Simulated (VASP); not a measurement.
# How U changes AlNi3

Wanted: how far the results for AlNi3 hang on the Hubbard correction. The start is a computed cell from the Materials Project.

Program: VASP 6.6.1. Level of theory: PBEsol, spin-polarised from a ferromagnetic start; plane waves and PAW (Ni, Al), in the first sound run; inputs show where later runs differ. Results are calculated unless marked as measured.

## (1) The structure

Symmetry: Pm-3m, No. 221, cubic system. The conventional cell has a = 3.523 Å, b = 3.523 Å, c = 3.523 Å, α = 90.00°, β = 90.00°, γ = 90.00°. Nearest to Ni lie 8 Ni at 2.49 Å and 4 Al at 2.49 Å. Nearest to Al lie 12 Ni at 2.49 Å. Farther neighbours are not listed.

## (2) Series over U, start order fm, U 0

U penalises partly filled orbitals; repeating the run over U shows how far moments and gap depend on it.

INCAR

```
SYSTEM = AlNi3
PREC = Accurate
ENCUT = 350
EDIFF = 1E-06
NELM = 150
ISMEAR = 0
SIGMA = 0.1
LREAL = .FALSE.
ALGO = Normal
GGA = PS
NBANDS = 28
ISPIN = 2
MAGMOM = 1 1 1 0
LASPH = .TRUE.
LMAXMIX = 4
LORBIT = 11
LWAVE = .FALSE.
LCHARG = .FALSE.
AMIX = 0.2
BMIX = 1E-04
AMIX_MAG = 0.8
BMIX_MAG = 1E-04
NEDOS = 1200
```

POSCAR

```
AlNi3
1.0
    3.5230547267      0.0000000000      0.0000000000
    0.0000000000      3.5230547267      0.0000000000
    0.0000000000      0.0000000000      3.5230547267
Ni Al
3 1
Direct
    0.5000000000      0.5000000000      0.0000000000
    0.5000000000      0.0000000000      0.5000000000
    0.0000000000      0.5000000000      0.5000000000
    0.0000000000      0.0000000000      0.0000000000
```

KPOINTS

```
Automatic mesh
0
Gamma
5 5 5
0 0 0
```

The projector-augmented-wave data sets are Ni and Al (PBE family, release 64).

Started as:

```bash
mpirun -np 1 vasp_std
```

The log of the run:

```text
[banner, memory and clock lines left out]
running    1 mpi-ranks, on    1 nodes
 distrk:  each k-point on    1 cores,    1 groups
 distr:  one band on    1 cores,    1 groups

 POSCAR found type information on POSCAR NiAl
 POSCAR found :  2 types and       4 ions
|                                                                             |
|               ----> ADVICE to this user running VASP <----                  |
|                                                                             |
|     You enforced a specific xc type in the INCAR file but a different       |
|     [... a line on the potential file left out ...]
|     I HOPE YOU KNOW WHAT YOU ARE DOING!                                     |
|                                                                             |

 LDA part: xc-table for (Slater+PW92), standard interpolation
 POSCAR, INCAR and KPOINTS ok, starting setup
 FFT: planning ... GRIDC
 FFT: planning ... GRID_SOFT
 FFT: planning ... GRID
 WAVECAR not read
 entering main loop
       N       E                     dE             d eps       ncg     rms          rms(c)
DAV:   1     0.157283860623E+03    0.15728E+03   -0.10672E+04  1168   0.113E+03
DAV:   2    -0.193692148008E+02   -0.17665E+03   -0.16263E+03  1128   0.250E+02
DAV:   3    -0.287936184852E+02   -0.94244E+01   -0.88680E+01  1296   0.728E+01
DAV:   4    -0.289510898014E+02   -0.15747E+00   -0.15731E+00  1280   0.910E+00
DAV:   5    -0.289567796138E+02   -0.56898E-02   -0.56895E-02  1284   0.155E+00    0.216E+01
DAV:   6    -0.245203933262E+02    0.44364E+01   -0.10817E+01  1360   0.573E+01    0.715E+00
DAV:   7    -0.244428786276E+02    0.77515E-01   -0.66332E-01  1344   0.103E+01    0.480E+00
DAV:   8    -0.243399071324E+02    0.10297E+00   -0.51372E-02  1312   0.178E+00    0.239E+00
DAV:   9    -0.243170783583E+02    0.22829E-01   -0.17314E-02  1348   0.146E+00    0.761E-01
DAV:  10    -0.243145449070E+02    0.25335E-02   -0.53786E-03  1308   0.999E-01    0.291E-01
DAV:  11    -0.243137897674E+02    0.75514E-03   -0.63623E-04  1476   0.341E-01    0.821E-02
DAV:  12    -0.243137679986E+02    0.21769E-04   -0.23614E-04  1260   0.154E-01    0.333E-02
DAV:  13    -0.243137736134E+02   -0.56149E-05   -0.10787E-05  1464   0.429E-02    0.257E-02
DAV:  14    -0.243137779250E+02   -0.43115E-05   -0.83727E-06  1200   0.372E-02    0.111E-02
DAV:  15    -0.243137779290E+02   -0.39809E-08   -0.13096E-06   832   0.138E-02
   1 F= -.24313778E+02 E0= -.24304058E+02  d E =-.194400E-01  mag=     0.4478
```

The job ended after 26 s (1 MPI rank of AMD EPYC 7R43, shared host; peak memory 0.11 GiB).

Lines that name or quote the potential files are left out of all logs, and their timing lines are given in words.

OUTCAR, selected parts (step 2):

```text
ion  position               nearest neighbor table
   1  0.500  0.500  0.000-   2 2.49   3 2.49   4 2.49   2 2.49   3 2.49   2 2.49   4 2.49   2 2.49
                             3 2.49   4 2.49   3 2.49   4 2.49
   2  0.500  0.000  0.500-   1 2.49   3 2.49   4 2.49   1 2.49   4 2.49   1 2.49   3 2.49   1 2.49
                             3 2.49   4 2.49   4 2.49   3 2.49
   3  0.000  0.500  0.500-   1 2.49   2 2.49   4 2.49   1 2.49   4 2.49   2 2.49   4 2.49   4 2.49
                             1 2.49   2 2.49   1 2.49   2 2.49
   4  0.000  0.000  0.000-   1 2.49   2 2.49   3 2.49   2 2.49   3 2.49   1 2.49   3 2.49   3 2.49
                             1 2.49   2 2.49   2 2.49   1 2.49

  LATTYP: Found a simple cubic cell.
 ALAT       =     3.5230547267

 Subroutine GETGRP returns: Found 48 space group operations
 (whereof 48 operations were pure point group operations)

The static configuration has the point symmetry O_h .

 Found     10 irreducible k-points:

   k-points           NKPTS =     10   k-points in BZ     NKDIM =     10   number of bands    NBANDS=     28

   dimension x,y,z NGX =    24 NGY =   24 NGZ =   24
   dimension x,y,z NGXF=    48 NGYF=   48 NGZF=   48

   ENCUT  =  350.0 eV  25.72 Ry    5.07 a.u.   5.37  5.37  5.37*2*pi/ulx,y,z

   NELECT =      33.0000    total number of electrons

 k-points in reciprocal lattice and weights: Automatic mesh
   0.00000000  0.00000000  0.00000000       0.008
   0.20000000  0.00000000  0.00000000       0.048
   0.40000000  0.00000000  0.00000000       0.048
   0.20000000  0.20000000  0.00000000       0.096
   0.40000000  0.20000000  0.00000000       0.192
   0.40000000  0.40000000  0.00000000       0.096
   0.20000000  0.20000000  0.20000000       0.064
   0.40000000  0.20000000  0.20000000       0.192
   0.40000000  0.40000000  0.20000000       0.192
   0.40000000  0.40000000  0.40000000       0.064

 average (electrostatic) potential at core
       1 -81.1124       2 -81.1124       3 -81.1124       4 -69.3833

 E-fermi :   9.7228

 spin component 1
 k-point     1 :       0.0000    0.0000    0.0000
  band No.  band energies     occupation
    ...
      9       8.3768      1.00000
     10       8.3768      1.00000
     11       9.2391      1.00000
     12       9.2391      1.00000
     13       9.5527      0.99192
     14       9.7682      0.26072
     15       9.7682      0.26072
     16       9.7682      0.26071
     17      10.6364      0.00000
     18      10.6364      0.00000
    ...

 k-point     2 :       0.2000    0.0000    0.0000
  band No.  band energies     occupation
    ...
     12       9.0898      1.00000
     13       9.0898      1.00000
     14       9.2336      1.00000
     15       9.3629      1.00000
     16       9.3779      1.00000
     17       9.7685      0.25923
     18      11.9434      0.00000
     19      11.9434      0.00000
     20      16.4550      0.00000
     21      17.1205      0.00000
    ...

 k-point     3 :       0.4000    0.0000    0.0000
  band No.  band energies     occupation
    ...
     12       8.6216      1.00000
     13       8.6216      1.00000
     14       8.7080      1.00000
     15       8.8575      1.00000
     16       9.2962      1.00000
     17       9.7692      0.25605
     18      14.1406      0.00000
     19      14.1406      0.00000
     20      16.3451      0.00000
     21      16.8702      0.00000
    ...

 k-point     4 :       0.2000    0.2000    0.0000
  band No.  band energies     occupation
    ...
     12       8.8485      1.00000
     13       8.9358      1.00000
     14       9.1138      1.00000
     15       9.2150      1.00000
     16       9.5473      0.99348
     17       9.9764      0.00017
     18      10.8405      0.00000
     19      12.8240      0.00000
     20      16.3810      0.00000
     21      17.5072      0.00000
    ...

 k-point     5 :       0.4000    0.2000    0.0000
  band No.  band energies     occupation
    ...
     13       8.6713      1.00000
     14       8.7969      1.00000
     15       9.1304      1.00000
     16       9.1976      1.00000
     17       9.4432      0.99996
     18      11.9846      0.00000
     19      13.9490      0.00000
     20      14.7786      0.00000
     21      17.3818      0.00000
     22      17.4025      0.00000
    ...

 k-point     6 :       0.4000    0.4000    0.0000
  band No.  band energies     occupation
    ...
     13       8.5679      1.00000
     14       8.7495      1.00000
     15       8.7651      1.00000
     16       8.9903      1.00000
     17       9.3024      1.00000
     18      10.7198      0.00000
     19      11.5411      0.00000
     20      16.3572      0.00000
     21      18.0956      0.00000
     22      18.3680      0.00000
    ...

  Total       -0.3729949     -0.3729949     -0.3729949      0.0000000      0.0000000      0.0000000
  in kB      -13.6664375    -13.6664375    -13.6664375      0.0000000      0.0000000      0.0000000
  external PRESSURE =     -13.6664375 kB  Pullay stress =       0.0000000 kB

  energy-cutoff  :      350.00
  volume of cell :       43.73
      direct lattice vectors                 reciprocal lattice vectors
     3.523054727  0.000000000  0.000000000     0.283844583  0.000000000  0.000000000
     0.000000000  3.523054727  0.000000000     0.000000000  0.283844583  0.000000000
     0.000000000  0.000000000  3.523054727     0.000000000  0.000000000  0.283844583

 POSITION                                       TOTAL-FORCE (eV/Angst)
 -----------------------------------------------------------------------------------
      1.76153      1.76153      0.00000         0.000000      0.000000      0.000000
      1.76153      0.00000      1.76153         0.000000      0.000000      0.000000
      0.00000      1.76153      1.76153         0.000000      0.000000      0.000000
      0.00000      0.00000      0.00000         0.000000      0.000000      0.000000
 -----------------------------------------------------------------------------------
    total drift:                                0.000000     -0.000000     -0.000000

  FREE ENERGIE OF THE ION-ELECTRON SYSTEM (eV)
  ---------------------------------------------------
  free  energy   TOTEN  =       -24.3137779290 eV

  energy  without entropy=      -24.2943378872  energy(sigma->0) =      -24.30405791

 total charge
# of ion       s       p       d       tot
------------------------------------------
    1        0.511   0.553   8.382   9.446
    2        0.511   0.553   8.382   9.446
    3        0.511   0.553   8.382   9.446
    4        0.410   0.405   0.000   0.815
--------------------------------------------------
tot          1.943   2.064  25.145  29.152

 magnetization (x)
# of ion       s       p       d       tot
------------------------------------------
    1       -0.002  -0.007   0.170   0.160
    2       -0.002  -0.007   0.170   0.160
    3       -0.002  -0.007   0.170   0.160
    4       -0.002  -0.006   0.000  -0.007
--------------------------------------------------
tot         -0.009  -0.027   0.510   0.474

[... 6 further parts left out ...]
```

The magnetic state follows from one typed start and may not be the lowest. The k-mesh is coarse for a metal. The PAW data sets were made with PBE, which is usual practice but a small mismatch for other functionals.

This step gave:

```
electronic cycles                                 : 15
electrons                                         : 33
free energy (TOTEN)                               : -24.31 eV
energy at zero smearing                           : -24.30 eV
Fermi energy                                      : 9.723 eV
moment of the cell, from the last line of the log : 0.4478 μB
labelled metallic, from the levels on this mesh   : yes
DOS at the Fermi level                            : 3.886 states/eV/cell
```

Spin moment in the PAW sphere by atom:

| atom | spin moment in the PAW sphere (μB) |
| --- | --- |
| Ni1 | 0.160 |
| Ni2 | 0.160 |
| Ni3 | 0.160 |
| Al4 | -0.007 |

The density of states has structure finer than the step of the table below, so its rows give means over 0.5 eV, whole bins alone (the curve runs from -11.6 to 7.91 eV). Peaks (eV: height): total up -2.78: 5.42, -2.20: 5.74, -1.12: 7.79, -0.37: 5.04; total down -3.11: 4.94, -2.61: 5.66, -2.03: 5.36, -1.03: 7.15; Ni s up -7.83: 0.292, -4.52: 0.312, 4.52: 0.340, 5.18: 0.309; Ni s down -7.83: 0.317, -4.52: 0.306, 4.60: 0.369, 7.75: 0.293; Ni p up 2.28: 0.485, 5.10: 0.529, 6.59: 0.365, 7.67: 0.633.

Means over bins of 0.083 eV. Table of density of states by energy, zero at the Fermi level; means over each step; 7 of 12 lines; values in states/eV/cell:

| energy (eV) | total up | total down | Ni s up | Ni s down | Ni p up | Ni p down | Ni d up |
| --- | --- | --- | --- | --- | --- | --- | --- |
| -11.0 | 0 | 0 | 0 | 0 | 0 | 0 | 0 |
| -10.5 | 0.00149 | 0.00207 | 7.1e-4 | 1.0e-3 | 0 | 0 | 0 |
| -10.0 | 0.0237 | 0.0273 | 0.0110 | 0.0126 | 2.1e-4 | 3.2e-4 | 8.2e-5 |
| -9.5 | 0.111 | 0.118 | 0.0493 | 0.0516 | 0.00334 | 0.00371 | 7.7e-4 |
| -9.0 | 0.195 | 0.194 | 0.0812 | 0.0803 | 0.00988 | 0.0101 | 0.00200 |
| -8.5 | 0.141 | 0.141 | 0.0534 | 0.0528 | 0.0108 | 0.0110 | 0.00246 |
| -8.0 | 0.326 | 0.345 | 0.105 | 0.110 | 0.0359 | 0.0383 | 0.00956 |
| -7.5 | 0.478 | 0.458 | 0.140 | 0.133 | 0.0581 | 0.0561 | 0.0226 |
| -7.0 | 0.0277 | 0.0243 | 0.00732 | 0.00604 | 0.00370 | 0.00334 | 0.00173 |
| -6.5 | 0.492 | 0.498 | 0.0913 | 0.0919 | 0.0719 | 0.0736 | 0.0644 |
| -6.0 | 0.314 | 0.297 | 0.0587 | 0.0570 | 0.0338 | 0.0324 | 0.0727 |
| -5.5 | 0.669 | 0.663 | 0.178 | 0.178 | 0.0836 | 0.0837 | 0.123 |
| -5.0 | 0.478 | 0.402 | 0.0975 | 0.0872 | 0.0527 | 0.0475 | 0.146 |
| -4.5 | 1.07 | 1.11 | 0.189 | 0.205 | 0.0983 | 0.108 | 0.434 |
| -4.0 | 1.27 | 1.04 | 0.126 | 0.109 | 0.0614 | 0.0559 | 0.793 |
| -3.5 | 2.38 | 1.83 | 0.110 | 0.116 | 0.131 | 0.115 | 1.72 |
| -3.0 | 4.12 | 3.59 | 0.0552 | 0.0625 | 0.217 | 0.212 | 3.26 |
| -2.5 | 3.35 | 3.57 | 0.0285 | 0.0396 | 0.213 | 0.197 | 2.70 |
| -2.0 | 3.38 | 3.91 | 0.0175 | 0.0225 | 0.132 | 0.171 | 2.97 |
| -1.5 | 3.31 | 2.95 | 0.0262 | 0.0253 | 0.114 | 0.142 | 2.95 |
| -1.0 | 6.25 | 5.76 | 0.0505 | 0.0440 | 0.0954 | 0.0786 | 5.84 |
| -0.5 | 4.00 | 4.26 | 0.0418 | 0.0412 | 0.157 | 0.157 | 3.58 |
| 0.0 | 1.51 | 2.34 | 0.0132 | 0.0186 | 0.0905 | 0.109 | 1.31 |
| 0.5 | 0.422 | 0.670 | 0.0124 | 0.00928 | 0.0625 | 0.0649 | 0.262 |
| 1.0 | 0.752 | 0.736 | 0.0365 | 0.0299 | 0.0865 | 0.0819 | 0.495 |
| 1.5 | 0.695 | 0.733 | 0.0339 | 0.0323 | 0.116 | 0.107 | 0.377 |
| 2.0 | 0.555 | 0.403 | 0.0320 | 0.0248 | 0.110 | 0.0702 | 0.245 |
| 2.5 | 0.942 | 1.19 | 0.0379 | 0.0479 | 0.219 | 0.258 | 0.388 |
| 3.0 | 0.183 | 0.172 | 2.3e-5 | 2.2e-4 | 0.0603 | 0.0544 | 0.0468 |
| 3.5 | 0.0100 | 0.0266 | 0 | 0 | 0.00329 | 0.00844 | 0.00255 |
| 4.0 | 0.340 | 0.220 | 0.0218 | 0.0134 | 0.0654 | 0.0395 | 0.121 |
| 4.5 | 0.989 | 1.05 | 0.171 | 0.163 | 0.142 | 0.159 | 0.344 |
| 5.0 | 1.07 | 0.987 | 0.120 | 0.102 | 0.232 | 0.204 | 0.302 |
| 5.5 | 0.0983 | 0.237 | 0.0211 | 0.0490 | 0.0193 | 0.0454 | 0.0274 |
| 6.0 | 0.211 | 0.125 | 0.0482 | 0.0289 | 0.0367 | 0.0204 | 0.0629 |
| 6.5 | 1.18 | 1.19 | 0.122 | 0.134 | 0.233 | 0.232 | 0.353 |
| 7.0 | 0.286 | 0.349 | 0.0146 | 0.0210 | 0.0732 | 0.0816 | 0.0785 |
| 7.5 | 1.05 | 0.944 | 0.116 | 0.105 | 0.205 | 0.180 | 0.235 |

Energy at zero smearing: -24.30406 eV.

## (3) Series over U, start order AFM, U 0

This step: PBEsol, spin-polarised from a ferrimagnetic start; plane waves and PAW (Ni, Al) (VASP 6.6.1).

Edit INCAR of step 2 so:

```diff
@@ -12,3 +12,3 @@
 ISPIN = 2
-MAGMOM = 1 1 1 0
+MAGMOM = 1 -1 1 0
 LASPH = .TRUE.
```

POSCAR is that of step 2.

KPOINTS is that of step 2.

Started as:

```bash
mpirun -np 1 vasp_std
```

The log of the run:

```text
[banner, memory and clock lines left out]
running    1 mpi-ranks, on    1 nodes
 distrk:  each k-point on    1 cores,    1 groups
 distr:  one band on    1 cores,    1 groups

 POSCAR found type information on POSCAR NiAl
 POSCAR found :  2 types and       4 ions
 [... a notice as in an earlier step ...]

 LDA part: xc-table for (Slater+PW92), standard interpolation
 POSCAR, INCAR and KPOINTS ok, starting setup
 FFT: planning ... GRIDC
 FFT: planning ... GRID_SOFT
 FFT: planning ... GRID
 WAVECAR not read
 entering main loop
       N       E                     dE             d eps       ncg     rms          rms(c)
DAV:   1     0.158715303587E+03    0.15872E+03   -0.10629E+04  2064   0.114E+03
DAV:   2    -0.198322024662E+02   -0.17855E+03   -0.16476E+03  2044   0.251E+02
DAV:   3    -0.287809720673E+02   -0.89488E+01   -0.85421E+01  2224   0.717E+01
DAV:   4    -0.289309053160E+02   -0.14993E+00   -0.14976E+00  2316   0.890E+00
DAV:   5    -0.289363044408E+02   -0.53991E-02   -0.53988E-02  2316   0.152E+00    0.219E+01
DAV:   6    -0.244900897153E+02    0.44462E+01   -0.10642E+01  2452   0.580E+01    0.739E+00
DAV:   7    -0.244245924613E+02    0.65497E-01   -0.70610E-01  2512   0.116E+01    0.504E+00
DAV:   8    -0.243319000912E+02    0.92692E-01   -0.90796E-02  3248   0.625E+00    0.222E+00
DAV:   9    -0.243181036904E+02    0.13796E-01   -0.23063E-02  2836   0.205E+00    0.126E+00
DAV:  10    -0.243174685327E+02    0.63516E-03   -0.68535E-03  2456   0.304E+00    0.105E+00
DAV:  11    -0.243139468965E+02    0.35216E-02   -0.39456E-03  2564   0.204E+00    0.255E-01
DAV:  12    -0.243137715795E+02    0.17532E-03   -0.82979E-04  2584   0.345E-01    0.831E-02
DAV:  13    -0.243137691401E+02    0.24394E-05   -0.15873E-04  2412   0.184E-01    0.466E-02
DAV:  14    -0.243137737848E+02   -0.46447E-05   -0.22867E-05  2316   0.616E-02    0.280E-02
DAV:  15    -0.243137767975E+02   -0.30127E-05   -0.59140E-06  2276   0.394E-02    0.136E-02
DAV:  16    -0.243137779203E+02   -0.11228E-05   -0.97225E-07  1228   0.185E-02    0.579E-03
DAV:  17    -0.243137777354E+02    0.18495E-06   -0.40133E-07  1132   0.754E-03
   1 F= -.24313778E+02 E0= -.24304082E+02  d E =-.193918E-01  mag=     0.4508
```

It took 41 s on 1 MPI rank; peak memory 0.12 GiB.

OUTCAR, selected parts (step 3):

```text
The static configuration has the point symmetry O_h .

 Found     18 irreducible k-points:

   k-points           NKPTS =     18   k-points in BZ     NKDIM =     18   number of bands    NBANDS=     28

   NELECT =      33.0000    total number of electrons

 E-fermi :   9.7233

 spin component 1
 k-point     1 :       0.0000    0.0000    0.0000
  band No.  band energies     occupation
    ...
      9       8.3757      1.00000
     10       8.3757      1.00000
     11       9.2382      1.00000
     12       9.2382      1.00000
     13       9.5515      0.99243
     14       9.7661      0.27247
     15       9.7661      0.27246
     16       9.7661      0.27241
     17      10.6367      0.00000
     18      10.6367      0.00000
    ...

 k-point     2 :       0.2000    0.0000    0.0000
  band No.  band energies     occupation
    ...
     12       9.0882      1.00000
     13       9.0882      1.00000
     14       9.2327      1.00000
     15       9.3626      1.00000
     16       9.3768      1.00000
     17       9.7664      0.27094
     18      11.9432      0.00000
     19      11.9432      0.00000
     20      16.4547      0.00000
     21      17.1202      0.00000
    ...

 k-point     3 :       0.0000    0.2000    0.0000
  band No.  band energies     occupation
    ...
     12       9.0882      1.00000
     13       9.0882      1.00000
     14       9.2327      1.00000
     15       9.3626      1.00000
     16       9.3768      1.00000
     17       9.7665      0.27088
     18      11.9432      0.00000
     19      11.9432      0.00000
     20      16.4546      0.00000
     21      17.1202      0.00000
    ...

 k-point     4 :       0.4000    0.0000    0.0000
  band No.  band energies     occupation
    ...
     12       8.6201      1.00000
     13       8.6201      1.00000
     14       8.7073      1.00000
     15       8.8565      1.00000
     16       9.2953      1.00000
     17       9.7671      0.26770
     18      14.1404      0.00000
     19      14.1404      0.00000
     20      16.3449      0.00000
     21      16.8701      0.00000
    ...

  Total       -0.3438766     -0.3430626     -0.3438766     -0.0000000     -0.0000000     -0.0000000
  in kB      -12.5995488    -12.5697267    -12.5995488     -0.0000000     -0.0000000     -0.0000000
  external PRESSURE =     -12.5896081 kB  Pullay stress =       0.0000000 kB

  FREE ENERGIE OF THE ION-ELECTRON SYSTEM (eV)
  ---------------------------------------------------
  free  energy   TOTEN  =       -24.3137777354 eV

  energy  without entropy=      -24.2943859738  energy(sigma->0) =      -24.30408185

 magnetization (x)
# of ion       s       p       d       tot
------------------------------------------
    1       -0.002  -0.007   0.172   0.162
    2       -0.002  -0.007   0.172   0.162
    3       -0.002  -0.007   0.172   0.162
    4       -0.002  -0.006   0.000  -0.008
--------------------------------------------------
tot         -0.009  -0.028   0.515   0.479

[... 8 parts as in an earlier step ...]

[... 10 further parts left out ...]
```

This step gave:

- electronic cycles: 17
- moment of the cell, from the last line of the log: 0.4508 μB

Energy at zero smearing: -24.30408 eV.

The run ends at a pressure of -1.26 GPa.

[end of part 1 of 3]

[Lines on the potential files, build, host, timing and source positions are cut from VASP's logs without a mark.]

[Logs are printed without paths, hosts, clocks, repeated set-up lines and the standing remarks that a program may print on its own settings, such as how far it seeks lower states.]

[Hosts, paths, dates, database ids (printed as entryN), source tags and the programs' standing remarks are cut or masked in the printed files.]

[In band tables of VASP the shares of atoms and orbitals are scaled to a sum of 1 inside the atoms' spheres.]

[Runs that stopped without an error message from VASP are left out.]
